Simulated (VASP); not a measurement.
# Li2Al (Cmcm) in VASP: single point with r2SCAN

Aim: the single point of Li2Al with r2SCAN.

Program: VASP 6.6.1. These are calculated values, not measurements. Logs are shortened: lines on timing, memory, paths and dates and some standing lists are left out, and cuts for length are marked.

## Step 1: The cell of the first run

It takes space group Cmcm (No. 63, orthorhombic). The conventional cell has a = 4.608 Å, b = 9.655 Å, c = 4.461 Å, α = 90.00°, β = 90.00°, γ = 90.00°. Within 3.6 Å of Li (site symmetry m2m) lie 9 Li at 2.72 to 3.37 Å and 5 Al at 2.75 to 3.05 Å. Li (site symmetry m2m) has 7 Li at 2.72 to 3.37 Å and 7 Al at 2.80 to 3.23 Å within 3.6 Å. Within 3.5 Å of Al (site symmetry m2m) lie 2 Al at 2.66 Å and 12 Li at 2.75 to 3.23 Å.

## Step 2: Single point, r2SCAN

The input, POSCAR:

```
Li2Al
1.0
    2.3042420175     -4.8273101093      0.0000000000
    2.3042420175      4.8273101093      0.0000000000
    0.0000000000      0.0000000000      4.4605953856
Li Al
4 2
Direct
    0.2408820443      0.7591179557      0.2500000000
    0.7591179557      0.2408820443      0.7500000000
    0.5902806274      0.4097193726      0.2500000000
    0.4097193726      0.5902806274      0.7500000000
    0.9252677555      0.0747322445      0.2500000000
    0.0747322445      0.9252677555      0.7500000000
```

The input, INCAR.step1:

```
SYSTEM = Li2Al
PREC     = Accurate       ! precision mode
ENCUT    = 520            ! plane-wave cutoff, eV
ISMEAR   = 0              ! smearing method
SIGMA    = 0.1            ! smearing width, eV
LREAL    = .FALSE.        ! projectors in reciprocal space
LASPH    = .TRUE.         ! aspherical terms in the spheres
NELM     = 100            ! most SCF steps
NBANDS   = 18             ! bands
GGA      = PE             ! functional
ALGO     = Normal         ! electronic algorithm
EDIFF    = 1E-4           ! SCF threshold, eV
LWAVE    = .TRUE.         ! write WAVECAR
LCHARG   = .FALSE.        ! write CHGCAR
```

The input, INCAR.step2:

```
SYSTEM = Li2Al
PREC     = Accurate       ! precision mode
ENCUT    = 520            ! plane-wave cutoff, eV
EDIFF    = 1E-7           ! SCF threshold, eV
ISMEAR   = 0              ! smearing method
SIGMA    = 0.1            ! smearing width, eV
LREAL    = .FALSE.        ! projectors in reciprocal space
LASPH    = .TRUE.         ! aspherical terms in the spheres
NELM     = 100            ! most SCF steps
ALGO     = Normal         ! electronic algorithm
ISIF     = 2              ! what is computed and relaxed
LWAVE    = .FALSE.        ! write WAVECAR
LCHARG   = .FALSE.        ! write CHGCAR
METAGGA  = R2SCAN         ! meta-GGA
LMIXTAU  = .TRUE.       
NBANDS   = 18             ! bands
ISTART   = 1
```

The input, KPOINTS:

```
regular mesh
0
G
  10 10 8
  0 0 0
```

Potentials or basis: VASP PAW PBE potentials, release 64 (Li_sv, Al).

On the command line:

```
> cat potpaw_PBE.64/Li_sv/POTCAR potpaw_PBE.64/Al/POTCAR > POTCAR
> cp INCAR.step1 INCAR
> mpirun -np 1 vasp_std > vasp.out
> cp INCAR.step2 INCAR
> mpirun -np 1 vasp_std > vasp.out
```

OUTCAR:

```text
SYSTEM = Li2Al
   PREC = Accurate
   ENCUT = 520
   EDIFF = 1E-7
   ISMEAR = 0
   LREAL = .FALSE.
   LASPH = .TRUE.
   NELM = 100
   ISIF = 2
   METAGGA = R2SCAN
   ISTART = 1

 ion  position               nearest neighbor table
   1  0.241  0.759  0.250-   6 2.75   6 2.75   5 2.91   5 2.91
   2  0.759  0.241  0.750-   5 2.75   5 2.75   6 2.91   6 2.91
   3  0.590  0.410  0.250-   5 2.80   5 2.80
   4  0.410  0.590  0.750-   6 2.80   6 2.80
   5  0.925  0.075  0.250-   6 2.66   6 2.66   2 2.75   2 2.75   3 2.80   3 2.80   1 2.91   1 2.91

   6  0.075  0.925  0.750-   5 2.66   5 2.66   1 2.75   1 2.75   4 2.80   4 2.80   2 2.91   2 2.91

  LATTYP: Found a base centered orthorhombic cell.
 ALAT       =     4.6084840350
 B/A-ratio  =     2.0949666192
 C/A-ratio  =     0.9679094799

  Lattice vectors:

 A1 = (   2.3042420175,  -4.8273101093,   0.0000000000)
 A2 = (   2.3042420175,   4.8273101093,   0.0000000000)
 A3 = (   0.0000000000,   0.0000000000,   4.4605953856)

Analysis of symmetry for initial positions (statically):
=====================================================================
 Subroutine PRICEL returns:
 Original cell was already a primitive cell.

 Routine SETGRP: Setting up the symmetry group for a
 base centered orthorhombic supercell.

 Subroutine GETGRP returns: Found  8 space group operations
 (whereof  4 operations were pure point group operations)
 out of a pool of  8 trial point group operations.

The static configuration has the point symmetry C_2h.
 The point group associated with its full space group is D_2h.

Analysis of symmetry for dynamics (positions and initial velocities):
=====================================================================
 Subroutine PRICEL returns:
 Original cell was already a primitive cell.

 Routine SETGRP: Setting up the symmetry group for a
 base centered orthorhombic supercell.

 Subroutine GETGRP returns: Found  8 space group operations
 (whereof  4 operations were pure point group operations)
 out of a pool of  8 trial point group operations.

The dynamic configuration has the point symmetry C_2h.
 The point group associated with its full space group is D_2h.

 Subroutine INISYM returns: Found  8 space group operations
 (whereof  4 operations are pure point group operations),
 and found     1 'primitive' translations

----------------------------------------------------------------------------------------

                                     Primitive cell
[... 98 lines left out ...]
   NELM   =    100;   NELMIN=  2; NELMDL=  0     # of ELM steps
   EDIFF  = 0.1E-06   stopping-criterion for ELM
   LREAL  =      F    real-space projection
   EDIFFG = 0.1E-05   stopping-criterion for IOM
   NSW    =      0    number of steps for IOM
   IBRION =     -1    ionic relax: 0-MD 1-quasi-New 2-CG
   NFREE  =      0    steps in history (QN), initial steepest desc. (CG)
   ISIF   =      2    stress and relaxation
   ISYM   =      2    0-nonsym 1-usesym 2-fastsym
   POTIM  = 0.5000    time-step for ionic-motion
   TEBEG  =    0.0;   TEEND  =   0.0 temperature during run
   PSTRESS=    0.0 pullay stress
   NELECT =      18.0000    total number of electrons
   NUPDOWN=      -1.0000    fix difference up-down
   EMIN   =  10.00;   EMAX   =-10.00  energy-range for DOS
   EFERMI =   0.00;   METHOD = LEGACY
   ISMEAR =     0;   SIGMA  =   0.10  broadening in eV -4-tet -1-fermi 0-gaus
   EFERMI_NEDOS =   21; number of points for ismear=-14 and -15
   IALGO  =     38    algorithm
   IMIX   =      4    mixing-type and parameters
     AMIX     =   0.40;   BMIX     =  1.00
     AMIX_MAG =   1.60;   BMIX_MAG =  1.00
  volume/ion in A,a.u.               =      16.54       111.61
  Fermi-wavevector in a.u.,A,eV,Ry     =   0.926717  1.751241 11.684734  0.858804
  Thomas-Fermi vector in A             =   2.052709
   LORBIT       =      0    0 simple, 1 ext, 2 COOP (PROOUT), +10 PAW based schemes
   METAGGA = R2SCAN    functional components
   LHFCALC =     F    Hartree Fock is set to
   AEXX    =    0.0000 exact exchange contribution
   IVDW    =     0    specifies the selected vdW correction
   LEPSILON=     F    determine dielectric tensor
   LRPA    =     F    only Hartree local field effects (RPA)
 non-spin polarized calculation
 Gauss-broadening in eV      SIGMA  =   0.10
  energy-cutoff  :      520.00
  volume of cell :       99.23
 maximum number of plane-waves:      2706
   NGX = 19   NGY = 19   NGZ = 17

 number of electron      18.0000016 magnetization

 Free energy of the ion-electron system (eV)
  ---------------------------------------------------
  ext. energy  EPLUGINS =         0.00000000
  ---------------------------------------------------
  free energy    TOTEN  =       -24.08734363 eV

  energy without entropy =      -24.07892366  energy(sigma->0) =      -24.08313365

 E-fermi :   3.0787     XC(G=0):  -8.9848

 val. band max:        3.0731681992   @ k =   0.4000   0.2000   0.1250
 cond. band min:       3.0795599937   @ k =   0.3000   0.3000   0.2500
 fundamental gap:      0.0063917944
 Fermi energy:         3.0787297665

 k-point     1 :       0.0000    0.0000    0.0000
  band No.  band energies     occupation
      1     -44.6756      2.00000
      2     -44.6596      2.00000
      3     -44.3631      2.00000
      4     -44.3564      2.00000
      5      -4.4592      2.00000
      6       1.1057      2.00000
[... 481 lines left out ...]
      5      -3.7521      2.00000
      6      -1.0134      2.00000
[... 10 lines left out ...]
     17      10.1387      0.00000
     18      11.5168      0.00000

 [... further k-points ...]
[... 5 lines left out ...]
  --------------------------------------------------------------------------------------
  -------------------------------------------------------------------------------------
  Total       -0.1279775     -0.3438055     -0.2535619      0.0000000      0.0000000      0.0000000
  in kB       -2.0662751     -5.5509503     -4.0939124      0.0000000      0.0000000      0.0000000
  external PRESSURE =      -3.9037126 kB  Pullay stress =       0.0000000 kB

 VOLUME and BASIS-vectors are now :
 -----------------------------------------------------------------------------
  energy-cutoff  :      520.00
  volume of cell :       99.23
      direct lattice vectors                 reciprocal lattice vectors
     2.304242018 -4.827310109  0.000000000     0.216991096 -0.103577352  0.000000000
     2.304242018  4.827310109  0.000000000     0.216991096  0.103577352  0.000000000
     0.000000000  0.000000000  4.460595386     0.000000000  0.000000000  0.224185319

 POSITION                                       TOTAL-FORCE (eV/Angst)
 -----------------------------------------------------------------------------------
      2.30424      2.50169      1.11515         0.000000      0.005751      0.000000
      2.30424     -2.50169      3.34545         0.000000     -0.005751      0.000000
      2.30424     -0.87163      1.11515         0.000000     -0.003336     -0.000000
      2.30424      0.87163      3.34545         0.000000      0.003336     -0.000000
      2.30424     -4.10580      1.11515         0.000000      0.007533     -0.000000
      2.30424      4.10580      3.34545         0.000000     -0.007533     -0.000000
 -----------------------------------------------------------------------------------
    total drift:                               -0.000000      0.000000     -0.000000

  FREE ENERGIE OF THE ION-ELECTRON SYSTEM (eV)
  ---------------------------------------------------
  free  energy   TOTEN  =       -24.0873436288 eV

  energy  without entropy=      -24.0789236648  energy(sigma->0) =      -24.08313365
```

Wall time 18 min (1 thread of Intel Xeon Platinum 8488C (Sapphire Rapids), shared host); peak memory 0.39 GiB.

Results:

- Free energy: -24.0873 eV
- Largest force: 0.008 eV/Å
- Band gap on the k mesh: zero (bands 9 and 10 overlap by 3.23 eV)

Forces in eV/Å, atoms in the order of the input:
```
Li   0.000  0.006  0.000
Li   0.000 -0.006  0.000
Li   0.000 -0.003  0.000
Li   0.000  0.003  0.000
Al   0.000  0.008  0.000
Al   0.000 -0.008  0.000
```

Caveat: the cutoff is under 1.25 times the usual one of these potentials, so pressure, stress and relaxed cells hold a basis-set (Pulay) error; the PAW data sets were made with another functional, which shifts forces and pressure a little.
